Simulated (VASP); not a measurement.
# A VASP study of VSe2 (r2SCAN): structure first, properties next, part 2 of 6

How well does r2SCAN reproduce what experiment finds for VSe2? The cell is relaxed first, and properties follow on it. The start is a cell from a database of measured crystal structures.

VASP 6.6.1, plane waves and PAW; the level of theory is named at each step.

Still holding for the runs below: The cell holds one magnetic atom, so no antiferromagnetic order fits into it. The k-mesh is coarse for a metal.

So far, moment of the cell, from the last line of the log (μB): step 2 (full relaxation (r2SCAN)) 1.06.

The database entry behind the starting cell differs from later determinations by our own check (c about 0.5 % long), so it need not match the best structure at ambient conditions.

## 3. Second relaxation

Level of this step: r2SCAN, spin-polarised from a ferromagnetic start (one magnetic atom a cell); plane waves and PAW (V_sv, Se) (VASP).

A relaxation keeps the plane waves of the cell it began with, so it is repeated from the new cell, on a basis made for it.

The input, INCAR:

```
SYSTEM = VSe2
PREC = Accurate
ENCUT = 400
EDIFF = 1E-06
NELM = 100
ISMEAR = 0
SIGMA = 0.05
LREAL = .FALSE.
ALGO = Normal
METAGGA = R2SCAN
LASPH = .TRUE.
NBANDS = 20
ISPIN = 2
MAGMOM = 2 0 0
LMAXMIX = 4
LORBIT = 11
LWAVE = .FALSE.
LCHARG = .FALSE.
KPAR = 2
IBRION = 2
NSW = 60
ISIF = 3
EDIFFG = -0.01
```

The input, POSCAR:

```
VSe2
1.0
    3.4177643845      0.0000000000      0.0000000000
   -1.7088821922      2.9598707811      0.0000000000
    0.0000000000      0.0000000000      6.3109671920
V Se
1 2
Direct
    0.0000000000      0.0000000000      0.0000000000
    0.3333333333      0.6666666667      0.2425331786
    0.6666666667      0.3333333333      0.7574668214
```

The input, KPOINTS:

```
Automatic mesh
0
Gamma
8 8 4
0 0 0
```

Potentials, in the order of the species: V_sv and Se (PBE family, release 64).

The run is started by

```bash
> mpirun -np 2 vasp_std
```

Output:

```text
[banner, memory and clock lines left out]
running    2 mpi-ranks, on    1 nodes
 distrk:  each k-point on    1 cores,    2 groups
 distr:  one band on    1 cores,    1 groups

 POSCAR found type information on POSCAR V Se
 POSCAR found :  2 types and       3 ions
 [... a notice as in an earlier step ...]

 LDA part: xc-table for (None), standard interpolation
 POSCAR, INCAR and KPOINTS ok, starting setup
 FFT: planning ... GRIDC
 FFT: planning ... GRID_SOFT
 FFT: planning ... GRID
 WAVECAR not read
 entering main loop
       N       E                     dE             d eps       ncg     rms          rms(c)
DAV:   1     0.135716893834E+03    0.13572E+03   -0.10789E+04  3008   0.987E+02
DAV:   2    -0.440523010176E+02   -0.17977E+03   -0.17449E+03  3092   0.293E+02
DAV:   3    -0.531677986105E+02   -0.91155E+01   -0.90305E+01  3296   0.645E+01
DAV:   4    -0.532674443167E+02   -0.99646E-01   -0.99556E-01  3176   0.721E+00
DAV:   5    -0.532682548481E+02   -0.81053E-03   -0.81047E-03  3348   0.693E-01    0.227E+01
DAV:   6    -0.500502143272E+02    0.32180E+01   -0.71941E+01  2860   0.575E+01    0.251E+01
DAV:   7    -0.460421110115E+02    0.40081E+01   -0.83941E+01  3124   0.541E+01    0.908E+00
DAV:   8    -0.453029105050E+02    0.73920E+00   -0.31646E+00  2920   0.101E+01    0.422E+00
DAV:   9    -0.452450991655E+02    0.57811E-01   -0.64445E-01  3252   0.489E+00    0.148E+00
DAV:  10    -0.452837877277E+02   -0.38689E-01   -0.30238E-01  3088   0.284E+00    0.129E+00
DAV:  11    -0.452777939607E+02    0.59938E-02   -0.10389E-01  3104   0.214E+00    0.433E-01
DAV:  12    -0.452796723605E+02   -0.18784E-02   -0.72434E-03  3220   0.513E-01    0.368E-01
DAV:  13    -0.452793179765E+02    0.35438E-03   -0.62344E-03  3236   0.516E-01    0.179E-01
DAV:  14    -0.452795761435E+02   -0.25817E-03   -0.22355E-03  3256   0.321E-01    0.959E-02
DAV:  15    -0.452796591178E+02   -0.82974E-04   -0.50498E-04  3016   0.165E-01    0.352E-02
DAV:  16    -0.452796572140E+02    0.19038E-05   -0.51744E-05  3272   0.542E-02    0.206E-02
DAV:  17    -0.452796546358E+02    0.25782E-05   -0.18345E-05  3048   0.243E-02    0.131E-02
DAV:  18    -0.452796527049E+02    0.19309E-05   -0.30803E-05  3240   0.238E-02    0.105E-02
DAV:  19    -0.452796542905E+02   -0.15857E-05   -0.18060E-05  2904   0.187E-02    0.746E-03
DAV:  20    -0.452796511750E+02    0.31155E-05   -0.23762E-05  3244   0.211E-02    0.419E-03
DAV:  21    -0.452796505608E+02    0.61426E-06   -0.12085E-05  2668   0.151E-02    0.169E-03
DAV:  22    -0.452796563988E+02   -0.58380E-05   -0.29142E-07  1508   0.554E-03    0.622E-04
DAV:  23    -0.452796574734E+02   -0.10745E-05   -0.43317E-08  1520   0.178E-03    0.437E-04
DAV:  24    -0.452796580360E+02   -0.56265E-06   -0.92020E-08  1508   0.149E-03
   1 F= -.45279658E+02 E0= -.45279112E+02  d E =-.452797E+02  mag=     1.0625
 curvature:   0.00 expect dE= 0.000E+00 dE for cont linesearch  0.000E+00
 trial: gam= 0.00000 g(F)=  0.488E-05 g(S)=  0.307E-04 ort = 0.000E+00 (trialstep = 0.100E+01)
 search vector abs. value=  0.356E-04
 reached required accuracy - stopping structural energy minimisation
```

Elapsed: 63 s, on 2 MPI ranks of Intel Xeon 6975P-C (Granite Rapids), shared host; peak memory 0.4 GiB; 2.1 min of CPU time.

From OUTCAR (step 3):

```text
  LATTYP: Found a hexagonal cell.
 ALAT       =     3.4177643845
 C/A-ratio  =     1.8465190932

The static configuration has the point symmetry D_3d.

 Found     35 irreducible k-points:

   dimension x,y,z NGX =    24 NGY =   24 NGZ =   42
   dimension x,y,z NGXF=    48 NGYF=   48 NGZF=   84

   ENCUT  =  400.0 eV  29.40 Ry    5.42 a.u.   5.57  5.57 10.29*2*pi/ulx,y,z

   NELECT =      25.0000    total number of electrons

 E-fermi :   4.5565

 spin component 1
 k-point     1 :       0.0000    0.0000    0.0000
  band No.  band energies     occupation
    ...
      9       1.8197      1.00000
     10       3.6450      1.00000
     11       3.6451      1.00000
     12       3.9710      1.00000
     13       4.0790      1.00000
     14       5.3198      0.00000
     15       5.3198      0.00000
     16       7.7689      0.00000
     17       7.7689      0.00000
     18      11.0491      0.00000
    ...

 k-point     2 :       0.1250   -0.0000    0.0000
  band No.  band energies     occupation
    ...
      9       1.8829      1.00000
     10       3.0259      1.00000
     11       3.3815      1.00000
     12       3.8395      1.00000
     13       4.1866      1.00000
     14       4.9370      0.00000
     15       5.3587      0.00000
     16       7.1415      0.00000
     17       7.6375      0.00000
     18      11.7701      0.00000
    ...

 k-point     3 :       0.2500   -0.0000    0.0000
  band No.  band energies     occupation
    ...
      9       1.2939      1.00000
     10       1.9371      1.00000
     11       3.0616      1.00000
     12       3.4434      1.00000
     13       3.7363      1.00000
     14       4.9027      0.00000
     15       5.1486      0.00000
     16       7.0510      0.00000
     17       7.5544      0.00000
     18      12.0628      0.00000
    ...

 k-point     4 :       0.3750   -0.0000    0.0000
  band No.  band energies     occupation
    ...
      9       0.6015      1.00000
     10       1.7906      1.00000
     11       2.3621      1.00000
     12       3.1361      1.00000
     13       3.5762      1.00000
     14       4.7434      0.00000
     15       5.0202      0.00000
     16       7.2977      0.00000
     17       7.6069      0.00000
     18      11.3159      0.00000
    ...

  Total        0.0284747      0.0284747     -0.0169755      0.0000000      0.0000000     -0.0000000
  in kB        0.7145922      0.7145922     -0.4260117      0.0000000      0.0000000     -0.0000000
  external PRESSURE =       0.3343909 kB  Pullay stress =       0.0000000 kB

  energy-cutoff  :      400.00
  volume of cell :       63.84
      direct lattice vectors                 reciprocal lattice vectors
     3.417764384  0.000000000  0.000000000     0.292588923  0.168926293  0.000000000
    -1.708882192  2.959870781  0.000000000     0.000000000  0.337852587  0.000000000
     0.000000000  0.000000000  6.310967192     0.000000000  0.000000000  0.158454318

 POSITION                                       TOTAL-FORCE (eV/Angst)
 -----------------------------------------------------------------------------------
      0.00000      0.00000      0.00000        -0.000000      0.000000      0.000000
     -0.00000      1.97325      1.53062        -0.000000      0.000000     -0.007115
      1.70888      0.98662      4.78035         0.000000      0.000000      0.007115
 -----------------------------------------------------------------------------------
    total drift:                               -0.000000     -0.000000      0.000000

  FREE ENERGIE OF THE ION-ELECTRON SYSTEM (eV)
  ---------------------------------------------------
  free  energy   TOTEN  =       -45.2796580360 eV

  energy  without entropy=      -45.2785657999  energy(sigma->0) =      -45.27911192

 total charge
# of ion       s       p       d       tot
------------------------------------------
    1        2.233   6.209   2.964  11.405
    2        1.477   2.382   0.044   3.903
    3        1.477   2.382   0.044   3.903
--------------------------------------------------
tot          5.186  10.973   3.051  19.210

 magnetization (x)
# of ion       s       p       d       tot
------------------------------------------
    1        0.023   0.010   1.297   1.330
    2       -0.002  -0.154   0.007  -0.149
    3       -0.002  -0.154   0.007  -0.149
--------------------------------------------------
tot          0.020  -0.298   1.311   1.033

[... 3 parts as in an earlier step ...]

[... 11 further parts left out ...]
```

Little changed from the start: no atom moved by 0.005 Å and no cell edge by 0.1 %.

Numbers from this step:

```
free energy (TOTEN)             : -45.28 eV
energy at zero smearing         : -45.28 eV
Fermi energy                    : 4.556 eV
pressure                        : 0.03344 GPa
SCF cycles over all ionic steps : 24
```

It ends with a largest force of 0.007 eV/Å and a pressure of 0.03 GPa. The volume moved by under 0.01 %: the run met its threshold at the first step.

## 4. Single point with fields (r2SCAN)

A single point on the relaxed cell gives a clean self-consistent state, with density, ELF and potential written out.

Changes to INCAR since step 3:

```diff
@@ -17,7 +17,5 @@
 LWAVE = .FALSE.
-LCHARG = .FALSE.
-KPAR = 2
-IBRION = 2
-NSW = 60
-ISIF = 3
-EDIFFG = -0.01
+LCHARG = .TRUE.
+ISIF = 2
+LELF = .TRUE.
+LVHAR = .TRUE.
```

POSCAR is that of step 3.

KPOINTS is that of step 3.

The run is started by

```bash
> mpirun -np 2 vasp_std
```

Output:

```text
[banner, memory and clock lines left out]
running    2 mpi-ranks, on    1 nodes
 distrk:  each k-point on    2 cores,    1 groups
 distr:  one band on    1 cores,    2 groups

 POSCAR found type information on POSCAR V Se
 POSCAR found :  2 types and       3 ions
 [... a notice as in an earlier step ...]

 LDA part: xc-table for (None), standard interpolation
 POSCAR, INCAR and KPOINTS ok, starting setup
 FFT: planning ... GRIDC
 FFT: planning ... GRID_SOFT
 FFT: planning ... GRID
 WAVECAR not read
 entering main loop
       N       E                     dE             d eps       ncg     rms          rms(c)
[... 1 cycle as in an earlier step ...]
DAV:   2    -0.440523010179E+02   -0.17977E+03   -0.17449E+03  3092   0.293E+02
DAV:   3    -0.531677986102E+02   -0.91155E+01   -0.90305E+01  3296   0.645E+01
DAV:   4    -0.532674443168E+02   -0.99646E-01   -0.99556E-01  3176   0.721E+00
DAV:   5    -0.532682548478E+02   -0.81053E-03   -0.81047E-03  3348   0.693E-01    0.227E+01
DAV:   6    -0.500502143271E+02    0.32180E+01   -0.71941E+01  2860   0.575E+01    0.251E+01
DAV:   7    -0.460421110118E+02    0.40081E+01   -0.83941E+01  3124   0.541E+01    0.908E+00
DAV:   8    -0.453029105047E+02    0.73920E+00   -0.31646E+00  2920   0.101E+01    0.422E+00
[... 1 cycle as in an earlier step ...]
DAV:  10    -0.452837877282E+02   -0.38689E-01   -0.30238E-01  3088   0.284E+00    0.129E+00
DAV:  11    -0.452777939614E+02    0.59938E-02   -0.10389E-01  3104   0.214E+00    0.433E-01
[... 1 cycle as in an earlier step ...]
DAV:  13    -0.452793179766E+02    0.35438E-03   -0.62344E-03  3236   0.516E-01    0.179E-01
DAV:  14    -0.452795761437E+02   -0.25817E-03   -0.22355E-03  3256   0.321E-01    0.959E-02
DAV:  15    -0.452796591185E+02   -0.82975E-04   -0.50498E-04  3016   0.165E-01    0.352E-02
DAV:  16    -0.452796572140E+02    0.19045E-05   -0.51744E-05  3272   0.542E-02    0.206E-02
DAV:  17    -0.452796546355E+02    0.25785E-05   -0.18345E-05  3048   0.243E-02    0.131E-02
DAV:  18    -0.452796527049E+02    0.19306E-05   -0.30803E-05  3240   0.238E-02    0.105E-02
DAV:  19    -0.452796542907E+02   -0.15858E-05   -0.18060E-05  2904   0.187E-02    0.746E-03
DAV:  20    -0.452796511750E+02    0.31157E-05   -0.23762E-05  3244   0.211E-02    0.419E-03
DAV:  21    -0.452796505606E+02    0.61444E-06   -0.12085E-05  2668   0.151E-02    0.169E-03
DAV:  22    -0.452796563990E+02   -0.58384E-05   -0.29142E-07  1508   0.554E-03    0.622E-04
DAV:  23    -0.452796574731E+02   -0.10741E-05   -0.43318E-08  1520   0.178E-03    0.437E-04
DAV:  24    -0.452796580358E+02   -0.56265E-06   -0.92020E-08  1508   0.149E-03
   1 F= -.45279658E+02 E0= -.45279112E+02  d E =-.109224E-02  mag=     1.0625
```

It took 62 s on 2 MPI ranks; peak memory 0.33 GiB.

OUTCAR, selected parts (step 4):

```text
The static configuration has the point symmetry D_3d.

 Found     35 irreducible k-points:

   NELECT =      25.0000    total number of electrons

 E-fermi :   4.5565

  Total        0.0284747      0.0284747     -0.0169755      0.0000000      0.0000000     -0.0000000
  in kB        0.7145921      0.7145921     -0.4260119      0.0000000      0.0000000     -0.0000000
  external PRESSURE =       0.3343907 kB  Pullay stress =       0.0000000 kB

 POSITION                                       TOTAL-FORCE (eV/Angst)
 -----------------------------------------------------------------------------------
      0.00000      0.00000      0.00000         0.000000      0.000000      0.000000
     -0.00000      1.97325      1.53062         0.000000      0.000000     -0.007115
      1.70888      0.98662      4.78035        -0.000000      0.000000      0.007115
 -----------------------------------------------------------------------------------
    total drift:                               -0.000000     -0.000000     -0.000000

  FREE ENERGIE OF THE ION-ELECTRON SYSTEM (eV)
  ---------------------------------------------------
  free  energy   TOTEN  =       -45.2796580358 eV

  energy  without entropy=      -45.2785657997  energy(sigma->0) =      -45.27911192

[... 23 parts as in an earlier step ...]
```

With spin, VASP writes an ELF for each channel.

This step gave:

- SCF cycles: 24

Valence electrons inside each PAW sphere by angular momentum. Sphere charges, by row:

| atom | s (e) | p (e) | d (e) | tot (e) |
| --- | --- | --- | --- | --- |
| V1 | 2.233 | 6.209 | 2.964 | 11.4 |
| Se2 | 1.477 | 2.382 | 0.044 | 3.903 |
| Se3 | 1.477 | 2.382 | 0.044 | 3.903 |

Spin density in the ac plane at fractional y = 0.000, with atoms of V within 0.2 Å of it.

Ten even steps from '0' (0.0 e/Å³) to '9' (1.5 e/Å³), each cell a mean:
```
86310000000136
43100000000013
21000000000011
00000000000000
00000000000000
00000000000000
00000000000000
00000000000000
00000000000000
00000000000000
00000000000000
00000000000000
00000000000000
00000000000000
00000000000000
00000000000000
00000000000000
00000000000000
00000000000000
00000000000000
11000000000001
42100000000013
75210000000136
97310000000148
```
Columns run along a (3.4 Å), rows up along c (6.3 Å). Atoms in or near the plane, at fractional coordinates: V at (0.00, 0.00).

Valence density in the ac plane at fractional y = 0.000, with atoms of V within 0.2 Å of it. It is the smooth field of the valence electrons, not physical close to the nuclei.

Values in e/Å³, 24 rows by 14 columns, each cell a mean:
```
12  9  5  1  0  0  0  0  0  0  0  2  5 10
 6  5  2  1  0  0  0  0  0  0  0  1  3  5
 2  1  1  0  0  0  0  0  0  0  0  0  1  1
 0  0  0  0  0  0  0  0  0  0  0  0  0  0
 0  0  0  0  0  0  0  0  0  0  0  0  0  0
 0  0  0  0  0  0  0  0  0  0  0  0  0  0
 0  0  0  0  0  0  0  0  0  0  0  0  0  0
 0  0  0  0  0  0  0  0  0  0  0  0  0  0
 0  0  0  0  0  0  0  0  0  0  0  0  0  0
 0  0  0  0  0  0  0  0  0  0  0  0  0  0
 0  0  0  0  0  0  0  0  0  0  0  0  0  0
 0  0  0  0  0  0  0  0  0  0  0  0  0  0
 0  0  0  0  0  0  0  0  0  0  0  0  0  0
 0  0  0  0  0  0  0  0  0  0  0  0  0  0
 0  0  0  0  0  0  0  0  0  0  0  0  0  0
 0  0  0  0  0  0  0  0  0  0  0  0  0  0
 0  0  0  0  0  0  0  0  0  0  0  0  0  0
 0  0  0  0  0  0  0  0  0  0  0  0  0  0
 0  0  0  0  0  0  0  0  0  0  0  0  0  0
 0  0  0  0  0  0  0  0  0  0  0  0  0  0
 1  1  0  0  0  0  0  0  0  0  0  0  0  1
 5  4  2  1  0  0  0  0  0  0  0  1  2  4
11  8  4  1  0  0  0  0  0  0  0  2  5  9
14 11  6  2  0  0  0  0  0  0  0  2  7 12
```
Columns run along a (3.4 Å), rows up along c (6.3 Å). Atoms in or near the plane, at fractional coordinates: V at (0.00, 0.00).

Electrostatic potential energy in the ac plane at fractional y = 0.000, with atoms of V within 0.2 Å of it. With pseudopotentials it is smooth inside the atoms' cores, unlike the true potential.

Ten even steps from '_' (-56 eV) to '@' (5 eV), each cell a mean:
```
____..==##%%@@@@@@%%##--..__
__..--**%%@@@@@@@@%%%%++--..
--==**%%%%@@@@@@@@@@%%##**==
##%%%%%%%%%%%%%%%%%%%%%%%%%%
@@@@@@@@@@%%%%%%%%%%@@@@@@@@
@@@@@@@@@@%%%%%%%%%%@@@@@@@@
@@@@@@@@@@%%%%%%%%%%@@@@@@@@
@@@@@@@@@@@@%%%%%%@@@@@@@@@@
@@@@@@@@@@@@@@@@@@@@@@@@@@@@
@@@@@@@@@@@@@@@@@@@@@@@@@@@@
@@@@@@@@@@@@@@@@@@@@@@@@@@@@
@@@@@@@@@@@@@@@@@@@@@@@@@@@@
@@@@@@@@@@@@@@@@@@@@@@@@@@@@
@@@@@@@@@@@@@@@@@@@@@@@@@@@@
@@@@@@@@@@@@@@@@@@@@@@@@@@@@
@@@@@@@@@@@@@@%%@@@@@@@@@@@@
@@@@@@@@@@%%%%%%%%%%@@@@@@@@
@@@@@@@@@@%%%%%%%%%%@@@@@@@@
@@@@@@@@@@%%%%%%%%%%@@@@@@@@
%%%%%%@@%%%%%%%%%%%%@@%%%%%%
++**##%%%%@@@@%%@@@@%%%%##++
..::==**%%@@@@@@@@%%%%**--..
____..++%%%%@@@@@@%%##==..__
____..==##%%@@@@@@%%**--____
```
Columns run along a (3.4 Å; values clipped at the 3rd and 97th percentile), rows up along c (6.3 Å). Atoms in or near the plane, at fractional coordinates: V at (0.00, 0.00).

In this run the pressure is 0.03 GPa, small enough to go on.

(Continued in part 3 of 6.)

[Lines on the potential files, build, host, timing and source positions are cut from VASP's logs without a mark.]

[Logs are printed without paths, hosts, clocks, repeated set-up lines and the standing remarks that a program may print on its own settings, such as how far it seeks lower states.]

[Hosts, paths, dates, database ids (printed as entryN), source tags and the programs' standing remarks are cut or masked in the printed files.]

[A measured line is paired with the nearest computed mode of its activity, which favours agreement.]

[In band tables of VASP the shares of atoms and orbitals are scaled to a sum of 1 inside the atoms' spheres.]
